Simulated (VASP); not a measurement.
# SrSbO3 (Pm-3m) in VASP: single point with r2SCAN

Aim: the single point of SrSbO3 with r2SCAN.

Everything below comes from runs of VASP 6.6.1. Logs are shortened: lines on timing, memory, paths and dates and some standing lists are left out, and cuts for length are marked.

## (1) The cell of the first run

It takes space group Pm-3m (No. 221, cubic). The conventional cell has a = 4.209 Å, b = 4.209 Å, c = 4.209 Å, α = 90.00°, β = 90.00°, γ = 90.00°. Sr (site symmetry m-3m) has 12 O at 2.98 Å and 8 Sb at 3.64 Å within 3.9 Å. Sb (site symmetry m-3m) has 6 O at 2.10 Å within 2.8 Å. O (site symmetry 4/mmm) has 2 Sb at 2.10 Å within 2.8 Å.

## (2) Single point, r2SCAN

POSCAR reads:

```
SrSbO3
1.0
    4.2086700000      0.0000000000      0.0000000000
    0.0000000000      4.2086700000      0.0000000000
    0.0000000000      0.0000000000      4.2086700000
Sr Sb O
1 1 3
Direct
    0.0000000000      0.0000000000      0.0000000000
    0.5000000000      0.5000000000      0.5000000000
    0.5000000000      0.5000000000      0.0000000000
    0.5000000000      0.0000000000      0.5000000000
    0.0000000000      0.5000000000      0.5000000000
```

INCAR.step1 reads:

```
SYSTEM = SrSbO3
ALGO     = Normal         ! electronic algorithm
EDIFF    = 1E-4           ! SCF threshold, eV
ENCUT    = 520            ! plane-wave cutoff, eV
GGA      = PE             ! functional
ISMEAR   = 1              ! smearing method
LASPH    = .True.         ! aspherical terms in the spheres
LCHARG   = .False.        ! write CHGCAR
LREAL    = .False.        ! projectors in reciprocal space
LWAVE    = .True.         ! write WAVECAR
NBANDS   = 24             ! bands
NELM     = 80             ! most SCF steps
PREC     = Accurate       ! precision mode
SIGMA    = 0.1            ! smearing width, eV
```

INCAR.step2 reads:

```
SYSTEM = SrSbO3
ALGO     = Normal         ! electronic algorithm
EDIFF    = 1E-6           ! SCF threshold, eV
ENCUT    = 520            ! plane-wave cutoff, eV
ISIF     = 2              ! what is computed and relaxed
ISMEAR   = 1              ! smearing method
ISTART   = 1            
LASPH    = .True.         ! aspherical terms in the spheres
LCHARG   = .True.         ! write CHGCAR
LELF     = .True.         ! ELF
LMIXTAU  = .True.       
LREAL    = .False.        ! projectors in reciprocal space
LVHAR    = .True.       
LWAVE    = .False.        ! write WAVECAR
METAGGA  = R2SCAN         ! meta-GGA
NBANDS   = 24             ! bands
NELM     = 80             ! most SCF steps
PREC     = Accurate       ! precision mode
SIGMA    = 0.1            ! smearing width, eV
```

KPOINTS reads:

```
k-points
0
Gamma
  6 6 6
  0 0 0
```

Potentials or basis: VASP PAW PBE potentials, release 64 (Sr_sv, Sb, O).

Command:

```sh
cat potpaw_PBE.64/Sr_sv/POTCAR potpaw_PBE.64/Sb/POTCAR potpaw_PBE.64/O/POTCAR > POTCAR
cp INCAR.step1 INCAR
mpirun -np 1 vasp_std > vasp.out
cp INCAR.step2 INCAR
mpirun -np 1 vasp_std > vasp.out
```

OUTCAR:

```text
SYSTEM = SrSbO3
   EDIFF = 1E-6
   ENCUT = 520
   ISIF = 2
   ISMEAR = 1
   ISTART = 1
   LASPH = .True.
   LREAL = .False.
   METAGGA = R2SCAN
   NELM = 80
   PREC = Accurate

 ion  position               nearest neighbor table
   1  0.000  0.000  0.000-   3 2.98   4 2.98   5 2.98   4 2.98   5 2.98   3 2.98   5 2.98   5 2.98
                             3 2.98   4 2.98   4 2.98   3 2.98   2 3.64   2 3.64   2 3.64   2 3.64
   2  0.500  0.500  0.500-   3 2.10   4 2.10   5 2.10   3 2.10   4 2.10   5 2.10   1 3.64   1 3.64
                             1 3.64   1 3.64   1 3.64   1 3.64   1 3.64   1 3.64
   3  0.500  0.500  0.000-   2 2.10   2 2.10   1 2.98   1 2.98   1 2.98   1 2.98
   4  0.500  0.000  0.500-   2 2.10   2 2.10   1 2.98   1 2.98   1 2.98   1 2.98
   5  0.000  0.500  0.500-   2 2.10   2 2.10   1 2.98   1 2.98   1 2.98   1 2.98

  LATTYP: Found a simple cubic cell.
 ALAT       =     4.2086700000

  Lattice vectors:

 A1 = (   4.2086700000,   0.0000000000,   0.0000000000)
 A2 = (   0.0000000000,   4.2086700000,   0.0000000000)
 A3 = (   0.0000000000,   0.0000000000,   4.2086700000)

Analysis of symmetry for initial positions (statically):
=====================================================================
 Subroutine PRICEL returns:
 Original cell was already a primitive cell.

 Routine SETGRP: Setting up the symmetry group for a
 simple cubic supercell.

 Subroutine GETGRP returns: Found 48 space group operations
 (whereof 48 operations were pure point group operations)
 out of a pool of 48 trial point group operations.

The static configuration has the point symmetry O_h .

Analysis of symmetry for dynamics (positions and initial velocities):
=====================================================================
 Subroutine PRICEL returns:
 Original cell was already a primitive cell.

 Routine SETGRP: Setting up the symmetry group for a
 simple cubic supercell.

 Subroutine GETGRP returns: Found 48 space group operations
 (whereof 48 operations were pure point group operations)
 out of a pool of 48 trial point group operations.

The dynamic configuration has the point symmetry O_h .

 Subroutine INISYM returns: Found 48 space group operations
 (whereof 48 operations are pure point group operations),
 and found     1 'primitive' translations

----------------------------------------------------------------------------------------

                                     Primitive cell

  volume of cell :      74.5478

  direct lattice vectors                    reciprocal lattice vectors
     4.208670000  0.000000000  0.000000000     0.237604754  0.000000000  0.000000000
     0.000000000  4.208670000  0.000000000     0.000000000  0.237604754  0.000000000
     0.000000000  0.000000000  4.208670000     0.000000000  0.000000000  0.237604754

  length of vectors
     4.208670000  4.208670000  4.208670000     0.237604754  0.237604754  0.237604754

  position of ions in fractional coordinates (direct lattice)
     0.000000000  0.000000000  0.000000000
     0.500000000  0.500000000  0.500000000
     0.500000000  0.500000000  0.000000000
     0.500000000  0.000000000  0.500000000
     0.000000000  0.500000000  0.500000000

  ion indices of the primitive-cell ions
   primitive index   ion index
                 1           1
                 2           2
                 3           3
                 4           4
                 5           5

----------------------------------------------------------------------------------------

 KPOINTS: k-points

Automatic generation of k-mesh.
 Grid dimensions read from file:
 generate k-points for:    6    6    6

 Generating k-lattice:

  Cartesian coordinates                     Fractional coordinates (reciprocal lattice)
     0.039600792  0.000000000  0.000000000     0.166666667  0.000000000  0.000000000
     0.000000000  0.039600792  0.000000000     0.000000000  0.166666667  0.000000000
     0.000000000  0.000000000  0.039600792     0.000000000  0.000000000  0.166666667

  Length of vectors
     0.039600792  0.039600792  0.039600792

  Shift w.r.t. Gamma in fractional coordinates (k-lattice)
     0.000000000  0.000000000  0.000000000

 Subroutine IBZKPT returns following result:
 ===========================================

 Found     20 irreducible k-points:

 Following reciprocal coordinates:
            Coordinates               Weight
  0.000000  0.000000  0.000000      1.000000
  0.166667  0.000000  0.000000      6.000000
  0.333333  0.000000  0.000000      6.000000
  0.500000  0.000000  0.000000      3.000000
  0.166667  0.166667  0.000000     12.000000
  0.333333  0.166667  0.000000     24.000000
[... 12 lines left out ...]
  0.500000  0.500000  0.333333      6.000000
  0.500000  0.500000  0.500000      1.000000
   k-points           NKPTS =     20   k-points in BZ     NKDIM =     20   number of bands    NBANDS=     24
   number of dos      NEDOS =    301   number of ions     NIONS =      5
   total plane-waves  NPLWV =  32768
   dimension x,y,z NGX =    32 NGY =   32 NGZ =   32
   dimension x,y,z NGXF=    64 NGYF=   64 NGZF=   64
   ions per type =               1   1   3
   NGX,Y,Z   is equivalent  to a cutoff of  12.64, 12.64, 12.64 a.u.
   NGXF,Y,Z  is equivalent  to a cutoff of  25.28, 25.28, 25.28 a.u.
 SYSTEM =  SrSbO3
   PREC   = accura    normal or accurate (medium, high low for compatibility)
   ISTART =      1    job   : 0-new  1-cont  2-samecut
   ICHARG =      0    charge: 1-file 2-atom 10-const
   ISPIN  =      1    spin polarized calculation?
   LNONCOLLINEAR =      F non collinear calculations
   LSORBIT =      F    spin-orbit coupling
   LASPH  =      T    aspherical Exc in radial PAW
   ENCUT  =  520.0 eV  38.22 Ry    6.18 a.u.   7.83  7.83  7.83*2*pi/ulx,y,z
   NELM   =     80;   NELMIN=  2; NELMDL=  0     # of ELM steps
   EDIFF  = 0.1E-05   stopping-criterion for ELM
   LREAL  =      F    real-space projection
   EDIFFG = 0.1E-04   stopping-criterion for IOM
   NSW    =      0    number of steps for IOM
   IBRION =     -1    ionic relax: 0-MD 1-quasi-New 2-CG
   NFREE  =      0    steps in history (QN), initial steepest desc. (CG)
   ISIF   =      2    stress and relaxation
   ISYM   =      2    0-nonsym 1-usesym 2-fastsym
   POTIM  = 0.5000    time-step for ionic-motion
   TEBEG  =    0.0;   TEEND  =   0.0 temperature during run
   PSTRESS=    0.0 pullay stress
   NELECT =      33.0000    total number of electrons
   NUPDOWN=      -1.0000    fix difference up-down
   EMIN   =  10.00;   EMAX   =-10.00  energy-range for DOS
   EFERMI =   0.00;   METHOD = LEGACY
   ISMEAR =     1;   SIGMA  =   0.10  broadening in eV -4-tet -1-fermi 0-gaus
   EFERMI_NEDOS =   21; number of points for ismear=-14 and -15
   IALGO  =     38    algorithm
   IMIX   =      4    mixing-type and parameters
     AMIX     =   0.40;   BMIX     =  1.00
     AMIX_MAG =   1.60;   BMIX_MAG =  1.00
  volume/ion in A,a.u.               =      14.91       100.61
  Fermi-wavevector in a.u.,A,eV,Ry     =   1.247674  2.357763 21.180073  1.556691
  Thomas-Fermi vector in A             =   2.381796
   LORBIT       =      0    0 simple, 1 ext, 2 COOP (PROOUT), +10 PAW based schemes
   METAGGA = R2SCAN    functional components
   LHFCALC =     F    Hartree Fock is set to
   AEXX    =    0.0000 exact exchange contribution
   IVDW    =     0    specifies the selected vdW correction
   LEPSILON=     F    determine dielectric tensor
   LRPA    =     F    only Hartree local field effects (RPA)
 non-spin polarized calculation
 Methfessel and Paxton  Order N= 1 SIGMA  =   0.10
  energy-cutoff  :      520.00
  volume of cell :       74.55
 maximum number of plane-waves:      2028
 NGX is ok and might be reduce to    32
   NGX = 15   NGY = 15   NGZ = 15

 number of electron      32.9999994 magnetization

 Free energy of the ion-electron system (eV)
  ---------------------------------------------------
  ext. energy  EPLUGINS =         0.00000000
  ---------------------------------------------------
  free energy    TOTEN  =       -69.40626902 eV

  energy without entropy =      -69.40242707  energy(sigma->0) =      -69.40498837

 E-fermi :   6.7221     XC(G=0): -10.8398

 val. band max:        6.6411747198   @ k =   0.3333   0.3333   0.0000
 cond. band min:       6.7415584695   @ k =   0.3333   0.3333   0.1667
 fundamental gap:      0.1003837496
 Fermi energy:         6.7220753840

 k-point     1 :       0.0000    0.0000    0.0000
  band No.  band energies     occupation
      1     -31.1763      2.00000
      2     -15.3894      2.00000
      3     -13.3027      2.00000
      4     -13.3027      2.00000
      5     -12.4994      2.00000
      6     -12.4994      2.00000
[... 16 lines left out ...]
     23      10.8237      0.00000
     24      15.4085      0.00000

 k-point     2 :       0.1667    0.0000    0.0000
  band No.  band energies     occupation
      1     -31.1745      2.00000
      2     -15.3273      2.00000
      3     -13.5092      2.00000
      4     -13.2982      2.00000
      5     -12.4933      2.00000
      6     -12.4933      2.00000
[... 16 lines left out ...]
     23      11.1107      0.00000
     24      14.7304      0.00000

 k-point     3 :       0.3333    0.0000    0.0000
  band No.  band energies     occupation
      1     -31.1709      2.00000
      2     -15.1698      2.00000
      3     -13.8809      2.00000
      4     -13.2889      2.00000
      5     -12.4811      2.00000
      6     -12.4811      2.00000
[... 16 lines left out ...]
     23      11.7057      0.00000
     24      13.1508      0.00000

 k-point     4 :       0.5000    0.0000    0.0000
  band No.  band energies     occupation
      1     -31.1691      2.00000
      2     -15.0591      2.00000
      3     -14.0798      2.00000
      4     -13.2840      2.00000
      5     -12.4750      2.00000
      6     -12.4750      2.00000
[... 16 lines left out ...]
     23      12.0162      0.00000
     24      13.0328      0.00000

 k-point     5 :       0.1667    0.1667    0.0000
  band No.  band energies     occupation
      1     -31.1728      2.00000
      2     -15.2589      2.00000
      3     -13.5961      2.00000
      4     -13.3930      2.00000
      5     -12.4876      2.00000
      6     -12.4207      2.00000
[... 343 lines left out ...]
 k-point    18 :       0.5000    0.3333    0.3333
  band No.  band energies     occupation
      1     -31.1597      2.00000
      2     -14.3632      2.00000
      3     -14.1316      2.00000
      4     -13.8766      2.00000
      5     -12.5663      2.00000
      6     -12.4817      2.00000
[... 16 lines left out ...]
     23      12.6403      0.00000
     24      12.9088      0.00000

 k-point    19 :       0.5000    0.5000    0.3333
  band No.  band energies     occupation
      1     -31.1582      2.00000
      2     -14.1055      2.00000
      3     -14.1055      2.00000
      4     -14.0835      2.00000
      5     -12.5620      2.00000
      6     -12.5287      2.00000
[... 16 lines left out ...]
     23      12.6172      0.00000
     24      12.6172      0.00000

 k-point    20 :       0.5000    0.5000    0.5000
  band No.  band energies     occupation
      1     -31.1568      2.00000
      2     -14.0509      2.00000
      3     -14.0509      2.00000
      4     -14.0509      2.00000
      5     -12.5965      2.00000
      6     -12.5965      2.00000
[... 16 lines left out ...]
     23      12.5656      0.00000
     24      12.6137      0.00000

------------------------ aborting loop because EDIFF is reached ----------------------------------------

  FORCE on cell =-STRESS in cart. coord.  units (eV):
  Direction    XX          YY          ZZ          XY          YZ          ZX
  --------------------------------------------------------------------------------------
  -------------------------------------------------------------------------------------
  Total       -1.6539362     -1.6539362     -1.6539362      0.0000000     -0.0000000      0.0000000
  in kB      -35.5463256    -35.5463256    -35.5463256      0.0000000     -0.0000000      0.0000000
  external PRESSURE =     -35.5463256 kB  Pullay stress =       0.0000000 kB

 VOLUME and BASIS-vectors are now :
 -----------------------------------------------------------------------------
  energy-cutoff  :      520.00
  volume of cell :       74.55
      direct lattice vectors                 reciprocal lattice vectors
     4.208670000  0.000000000  0.000000000     0.237604754  0.000000000  0.000000000
     0.000000000  4.208670000  0.000000000     0.000000000  0.237604754  0.000000000
     0.000000000  0.000000000  4.208670000     0.000000000  0.000000000  0.237604754

 POSITION                                       TOTAL-FORCE (eV/Angst)
 -----------------------------------------------------------------------------------
      0.00000      0.00000      0.00000         0.000000      0.000000      0.000000
      2.10433      2.10433      2.10433         0.000000      0.000000      0.000000
      2.10433      2.10433      0.00000         0.000000      0.000000      0.000000
      2.10433      0.00000      2.10433         0.000000      0.000000      0.000000
      0.00000      2.10433      2.10433         0.000000      0.000000      0.000000
 -----------------------------------------------------------------------------------
    total drift:                                0.000000     -0.000000     -0.000000

  FREE ENERGIE OF THE ION-ELECTRON SYSTEM (eV)
  ---------------------------------------------------
  free  energy   TOTEN  =       -69.4062690208 eV

  energy  without entropy=      -69.4024270695  energy(sigma->0) =      -69.40498837
```

Run time: 92 s. Hardware: 1 thread of AMD EPYC 7R13 (Zen 3), shared host; peak memory 0.18 GiB.

Results:

- Free energy: -69.4063 eV
- Pressure: -3.6 GPa
- Band gap on the k mesh: zero (an odd number of electrons rules out a gap without spin polarisation)

Levels at points of the mesh, in eV from the Fermi level:
```csv
k point,band 14,band 15,band 16,band 17,band 18,band 19
"(0.00, 0.00, 0.00)",-4.26,-4.13,-4.13,-4.13,2.35,2.35
"(0.50, 0.00, 0.00)",-4.58,-4.40,-4.40,-0.26,3.56,3.79
"(0.50, 0.50, 0.00)",-4.89,-4.69,-3.37,2.03,3.71,3.71
"(0.50, 0.50, 0.50)",-3.31,-3.31,-3.31,1.64,1.64,1.64
```

Caveat: the cell stands under tension; the PAW data sets were made with another functional, which shifts forces and pressure a little; spin-orbit coupling is left out, which moves the levels of the heavy elements; an odd number of electrons without spin polarisation forces a metal; a magnetic or distorted state may lie lower.

The gap in the log of VASP goes by the Fermi energy; the results here count the filled bands.